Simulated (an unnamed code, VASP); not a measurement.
# TiC: VASP beside the unnamed code, part 2 of 2

Wanted: the spread between two codes on one cell, functional and k mesh. The cell is taken from a series of runs on this material, whose earlier steps may have relaxed, scaled, displaced or heated it; both programs get it as it stands.

VASP 6.6.1 and the unnamed code.

So far: The structure; the unnamed code: zone-centre phonons, PBEsol.

### Step 3. VASP: zone-centre phonons, PBEsol

Level of this step: PBEsol; plane waves and PAW (Ti_sv, C) (VASP).

The same cell, functional, mesh and smearing now go to VASP, with its own data sets.

Lines of VASP's logs that name or quote its potential files are left out.

Input file INCAR:

```
SYSTEM = TiC
PREC = Accurate
ENCUT = 600
EDIFF = 1E-08
NELM = 120
ISMEAR = 1
SIGMA = 0.2
LREAL = .FALSE.
ALGO = Normal
GGA = PS
NBANDS = 14
LASPH = .TRUE.
LORBIT = 11
LWAVE = .FALSE.
LCHARG = .FALSE.
ISIF = 2
IBRION = 8
GGA_COMPAT = .FALSE.
KPAR = 2
```

Input file POSCAR:

```
TiC
1.0
    0.0000000000      2.1678788773      2.1678788773
    2.1678788773      0.0000000000      2.1678788773
    2.1678788773      2.1678788773      0.0000000000
Ti C
1 1
Direct
    0.0000000000      0.0000000000      0.0000000000
    0.5000000000      0.5000000000      0.5000000000
```

Input file KPOINTS:

```
Automatic mesh
0
Gamma
16 16 16
0 0 0
```

Potentials, in the order of the species: Ti_sv and C (PBE family, release 64).

The run is started by

```sh
> mpirun -np 2 vasp_std
```

Numbers of over 12 decimals in the logs are rounded to 6 here.

The log of the run:

```text
[banner, memory and clock lines left out]
running    2 mpi-ranks, on    1 nodes
 distrk:  each k-point on    1 cores,    2 groups
 distr:  one band on    1 cores,    1 groups

 POSCAR found type information on POSCAR TiC
 POSCAR found :  2 types and       2 ions
|                                                                             |
|               ----> ADVICE to this user running VASP <----                  |
|                                                                             |
|     You enforced a specific xc type in the INCAR file but a different       |
|     [... a line on the potential file left out ...]
|     I HOPE YOU KNOW WHAT YOU ARE DOING!                                     |
|                                                                             |

 LDA part: xc-table for (Slater+PW92), standard interpolation
 POSCAR, INCAR and KPOINTS ok, starting setup
 FFT: planning ... GRIDC
 FFT: planning ... GRID_SOFT
 FFT: planning ... GRID
 WAVECAR not read
 entering main loop
       N       E                     dE             d eps       ncg     rms          rms(c)
DAV:   1     0.126450207426E+03    0.12645E+03   -0.88937E+03  4074   0.151E+03
DAV:   2    -0.163898141858E+02   -0.14284E+03   -0.13465E+03  4288   0.370E+02
DAV:   3    -0.248894582466E+02   -0.84996E+01   -0.83201E+01  5566   0.871E+01
DAV:   4    -0.252184004588E+02   -0.32894E+00   -0.32865E+00  5046   0.155E+01
DAV:   5    -0.252260389497E+02   -0.76385E-02   -0.76381E-02  5472   0.210E+00    0.183E+01
DAV:   6    -0.204260109215E+02    0.48000E+01   -0.12904E+01  5768   0.600E+01    0.683E+00
DAV:   7    -0.198420880787E+02    0.58392E+00   -0.21599E+00  4992   0.220E+01    0.504E+00
DAV:   8    -0.198095312666E+02    0.32557E-01   -0.10914E-01  4516   0.381E+00    0.343E+00
DAV:   9    -0.197931677467E+02    0.16364E-01   -0.12966E-01  4950   0.475E+00    0.757E-01
DAV:  10    -0.197925274272E+02    0.64032E-03   -0.11690E-02  5358   0.137E+00    0.758E-01
DAV:  11    -0.197894770815E+02    0.30503E-02   -0.56435E-03  4432   0.113E+00    0.237E-01
DAV:  12    -0.197893481905E+02    0.12889E-03   -0.42077E-04  5098   0.240E-01    0.570E-02
DAV:  13    -0.197893370927E+02    0.11098E-04   -0.62086E-05  4744   0.673E-02    0.132E-02
DAV:  14    -0.197893350077E+02    0.20850E-05   -0.37142E-06  4976   0.323E-02    0.360E-03
DAV:  15    -0.197893348982E+02    0.10946E-06   -0.33634E-07  4726   0.754E-03    0.199E-03
DAV:  16    -0.197893348480E+02    0.50207E-07   -0.78634E-08  5122   0.217E-03    0.345E-04
DAV:  17    -0.197893348297E+02    0.18306E-07   -0.45912E-09  2558   0.722E-04    0.217E-04
DAV:  18    -0.197893348312E+02   -0.15127E-08   -0.57927E-10  2258   0.264E-04
   1 F= -.19789335E+02 E0= -.19789191E+02  d E =-.432990E-03
 Linear response reoptimize wavefunctions to high precision
DAV:   1    -0.197893348321E+02   -0.89722E-09   -0.19968E-10  2522   0.134E-04
DAV:   2    -0.197893348321E+02    0.22283E-10   -0.69704E-11  2162   0.708E-05
 Linear response DOF=           2
 Linear response progress:
  Degree of freedom:   1/  2
       N       E                     dE             d eps       ncg     rms          rms(c)
RMM:   1    -0.701921867738E+00   -0.70192E+00    0.55189E+00  9859   0.138E+02
RMM:   2    -0.676704723045E+00    0.25217E-01   -0.24542E-01 16613   0.498E+00    0.225E-01
RMM:   3    -0.674839058883E+00    0.18657E-02   -0.18393E-02 19449   0.115E+00    0.111E-01
RMM:   4    -0.673947075848E+00    0.89198E-03   -0.80295E-03 21234   0.524E-01    0.222E-02
RMM:   5    -0.674483313886E+00   -0.53624E-03   -0.12714E-03 22497   0.210E-01    0.109E-02
RMM:   6    -0.674835328722E+00   -0.35201E-03   -0.33313E-04 22553   0.909E-02    0.740E-03
RMM:   7    -0.675285828415E+00   -0.45050E-03   -0.76658E-05 20418   0.467E-02    0.447E-03
RMM:   8    -0.675224918268E+00    0.60910E-04   -0.36951E-05 22530   0.236E-02    0.114E-03
RMM:   9    -0.675174341719E+00    0.50577E-04   -0.16267E-05 22259   0.136E-02    0.796E-04
RMM:  10    -0.675202218730E+00   -0.27877E-04   -0.89624E-06 22183   0.804E-03    0.182E-04
RMM:  11    -0.675212244917E+00   -0.10026E-04   -0.58882E-06 23158   0.527E-03    0.329E-05
RMM:  12    -0.675211420754E+00    0.82416E-06   -0.35836E-06 23643   0.361E-03    0.769E-05
RMM:  13    -0.675213947304E+00   -0.25266E-05   -0.31125E-06 21742   0.273E-03    0.457E-05
RMM:  14    -0.675214717955E+00   -0.77065E-06   -0.18969E-06 23387   0.210E-03    0.403E-05
RMM:  15    -0.675213933978E+00    0.78398E-06   -0.12545E-06 21619   0.172E-03    0.780E-05
RMM:  16    -0.675215042832E+00   -0.11089E-05   -0.50781E-07 20735   0.144E-03    0.591E-05
RMM:  17    -0.675215162040E+00   -0.11921E-06   -0.29183E-07 23314   0.121E-03    0.628E-05
RMM:  18    -0.675215685063E+00   -0.52302E-06    0.75769E-08 20085   0.105E-03    0.536E-05
RMM:  19    -0.675215715711E+00   -0.30648E-07   -0.17139E-08 23393   0.901E-04    0.584E-05
 first order change of Fermi-energy   0.96839E-04
 force on displaced ion       1 direction 1 :  -9.321   0.000   0.000
 Linear response progress:
  Degree of freedom:   2/  2
       N       E                     dE             d eps       ncg     rms          rms(c)
RMM:   1    -0.123439427891E+00   -0.12344E+00   -0.32415E-02 21203   0.217E+00
RMM:   2    -0.115835692516E+00    0.76037E-02   -0.51345E-03 18938   0.523E-01    0.131E-01
RMM:   3    -0.116504677217E+00   -0.66898E-03   -0.17830E-03 19649   0.225E-01    0.615E-02
RMM:   4    -0.117458298592E+00   -0.95362E-03   -0.61794E-04 20086   0.136E-01    0.150E-02
RMM:   5    -0.117573236695E+00   -0.11494E-03   -0.13580E-04 22549   0.545E-02    0.229E-03
RMM:   6    -0.117564874727E+00    0.83620E-05   -0.17935E-05 22243   0.218E-02    0.115E-03
RMM:   7    -0.117565109012E+00   -0.23428E-06   -0.37187E-06 22899   0.102E-02    0.435E-04
RMM:   8    -0.117565184297E+00   -0.75286E-07   -0.90435E-07 22915   0.481E-03    0.264E-04
RMM:   9    -0.117564668137E+00    0.51616E-06   -0.43399E-07 22814   0.252E-03    0.129E-04
RMM:  10    -0.117564274771E+00    0.39337E-06   -0.40563E-07 23105   0.138E-03    0.530E-05
RMM:  11    -0.117564021538E+00    0.25323E-06   -0.38722E-07 22967   0.713E-04    0.529E-05
RMM:  12    -0.117564129731E+00   -0.10819E-06   -0.52580E-08 22311   0.398E-04    0.757E-06
RMM:  13    -0.117564144421E+00   -0.14690E-07   -0.71988E-08 23772   0.215E-04    0.126E-05
RMM:  14    -0.117564148242E+00   -0.38208E-08   -0.84592E-08 23564   0.111E-04    0.114E-05
 first order change of Fermi-energy   0.28768E-03
 force on displaced ion       2 direction 1 :  -9.294   0.000   0.000
 Linear response finished
```

Hardware: 2 MPI ranks of Intel Xeon Platinum 8481C at 2.70GHz (Sapphire Rapids), shared host.

OUTCAR, selected parts (step 3):

```text
ion  position               nearest neighbor table
   1  0.000  0.000  0.000-   2 2.17   2 2.17   2 2.17   2 2.17   2 2.17   2 2.17
   2  0.500  0.500  0.500-   1 2.17   1 2.17   1 2.17   1 2.17   1 2.17   1 2.17

  LATTYP: Found a face centered cubic cell.
 ALAT       =     4.3357577546

 Subroutine GETGRP returns: Found 48 space group operations
 (whereof 48 operations were pure point group operations)

The static configuration has the point symmetry O_h .

 Found    145 irreducible k-points:

   k-points           NKPTS =    145   k-points in BZ     NKDIM =    145   number of bands    NBANDS=     14

   dimension x,y,z NGX =    24 NGY =   24 NGZ =   24
   dimension x,y,z NGXF=    48 NGYF=   48 NGZF=   48

   ENCUT  =  600.0 eV  44.10 Ry    6.64 a.u.   6.12  6.12  6.12*2*pi/ulx,y,z

   NELECT =      16.0000    total number of electrons

 k-points in reciprocal lattice and weights: Automatic mesh
   0.00000000  0.00000000  0.00000000       0.000
   0.06250000  0.00000000  0.00000000       0.002
   0.12500000  0.00000000  0.00000000       0.002
   0.18750000  0.00000000  0.00000000       0.002
   0.25000000  0.00000000  0.00000000       0.002
   0.31250000  0.00000000  0.00000000       0.002
   0.37500000  0.00000000  0.00000000       0.002
   0.43750000  0.00000000  0.00000000       0.002
   0.50000000  0.00000000  0.00000000       0.001
[...]
-0.31250000  0.50000000  0.18750000       0.003
  -0.25000000  0.50000000  0.25000000       0.001

 average (electrostatic) potential at core
       1 -71.0282       2 -44.6630

  Total       -0.9241803     -0.9241803     -0.9241803      0.0000000     -0.0000000      0.0000000
  in kB      -72.6661630    -72.6661630    -72.6661630      0.0000000     -0.0000000      0.0000000
  external PRESSURE =     -72.6661630 kB  Pullay stress =       0.0000000 kB

  energy-cutoff  :      600.00
  volume of cell :       20.38
      direct lattice vectors                 reciprocal lattice vectors
     0.000000000  2.167878877  2.167878877    -0.230640192  0.230640192  0.230640192
     2.167878877  0.000000000  2.167878877     0.230640192 -0.230640192  0.230640192
     2.167878877  2.167878877  0.000000000     0.230640192  0.230640192 -0.230640192

 POSITION                                       TOTAL-FORCE (eV/Angst)
 -----------------------------------------------------------------------------------
      0.00000      0.00000      0.00000        -0.000000      0.000000     -0.000000
      2.16788      2.16788      2.16788         0.000000     -0.000000      0.000000
 -----------------------------------------------------------------------------------
    total drift:                                0.000000     -0.000000     -0.000000

 Eigenvectors and eigenvalues of the dynamical matrix
 ----------------------------------------------------

   1 f  =   15.385139 THz    96.667679 2PiTHz  513.192995 cm-1    63.627793 meV
             X         Y         Z           dx          dy          dz
      0.000000  0.000000  0.000000     0.000000    0.000000   -0.448336
      2.167879  2.167879  2.167879     0.000000    0.000000    0.893865

   2 f  =   15.385139 THz    96.667679 2PiTHz  513.192995 cm-1    63.627793 meV
             X         Y         Z           dx          dy          dz
      0.000000  0.000000  0.000000     0.448336    0.000000   -0.000000
      2.167879  2.167879  2.167879    -0.893865    0.000000   -0.000000

   3 f  =   15.385139 THz    96.667679 2PiTHz  513.192995 cm-1    63.627793 meV
             X         Y         Z           dx          dy          dz
      0.000000  0.000000  0.000000    -0.000000   -0.448336   -0.000000
      2.167879  2.167879  2.167879     0.000000    0.893865   -0.000000

   4 f/i=    0.008784 THz     0.055189 2PiTHz    0.292990 cm-1     0.036326 meV
             X         Y         Z           dx          dy          dz
      0.000000  0.000000  0.000000     0.564566    0.205192   -0.661934
      2.167879  2.167879  2.167879     0.283169    0.102918   -0.332006

   5 f/i=    0.008784 THz     0.055189 2PiTHz    0.292990 cm-1     0.036326 meV
             X         Y         Z           dx          dy          dz
      0.000000  0.000000  0.000000     0.677361    0.017017    0.582998
      2.167879  2.167879  2.167879     0.339744    0.008535    0.292414

   6 f/i=    0.008784 THz     0.055189 2PiTHz    0.292990 cm-1     0.036326 meV
             X         Y         Z           dx          dy          dz
      0.000000  0.000000  0.000000    -0.146432    0.869829    0.144744
      2.167879  2.167879  2.167879    -0.073446    0.436280    0.072599

 ELASTIC MODULI CONTR FROM IONIC RELAXATION (kBar)
 Direction    XX          YY          ZZ          XY          YZ          ZX
 --------------------------------------------------------------------------------
 XX           0.0000      0.0000      0.0000      0.0000      0.0000      0.0000
 YY           0.0000      0.0000      0.0000      0.0000      0.0000      0.0000
 ZZ           0.0000      0.0000      0.0000      0.0000      0.0000      0.0000
 XY           0.0000      0.0000      0.0000      0.0000      0.0000      0.0000
 YZ           0.0000      0.0000      0.0000      0.0000      0.0000      0.0000
 ZX           0.0000      0.0000      0.0000      0.0000      0.0000      0.0000
 --------------------------------------------------------------------------------
```

### Step 4. Side by side

Known differences besides the potentials themselves: VASP's run holds the zone centre alone; the cutoff is 420 eV in the unnamed code and 600 eV in VASP; the unnamed code makes its cores anew for this functional, VASP keeps those of its PBE data sets. Total energies have different zeros and are not compared.

Both answers:

| quantity | unnamed code | VASP | difference |
| --- | --- | --- | --- |
| optical mode 1 to 3 (cm⁻¹) | 512.5 | 513.2 | -0.14 % |

Modes are paired by rising frequency, not by their patterns, so a pair may set unlike modes beside each other; they are those without the splitting of longitudinal modes.

### Step 5. Results

```json
{"r.m.s. difference of the optical zone-centre modes, each program's sorted by frequency (zone-centre phonons, PBEsol)": "0.74 cm⁻¹"}
```

**Reading.** The r.m.s. difference of the optical zone-centre modes, each program's sorted by frequency is 0.74 cm⁻¹ (zone-centre phonons, PBEsol). How closely two codes agree says nothing of how well the functional describes the real material.

[Lines on the potential files, build, host, timing and source positions are cut from VASP's logs without a mark.]

[Logs are printed without paths, hosts, clocks, repeated set-up lines and the standing remarks that a program may print on its own settings, such as how far it seeks lower states.]

[Hosts, paths, dates, database ids (printed as entryN), source tags and the programs' standing remarks are cut or masked in the printed files.]

[VASP runs that did not converge can be left out without a line of their own.]
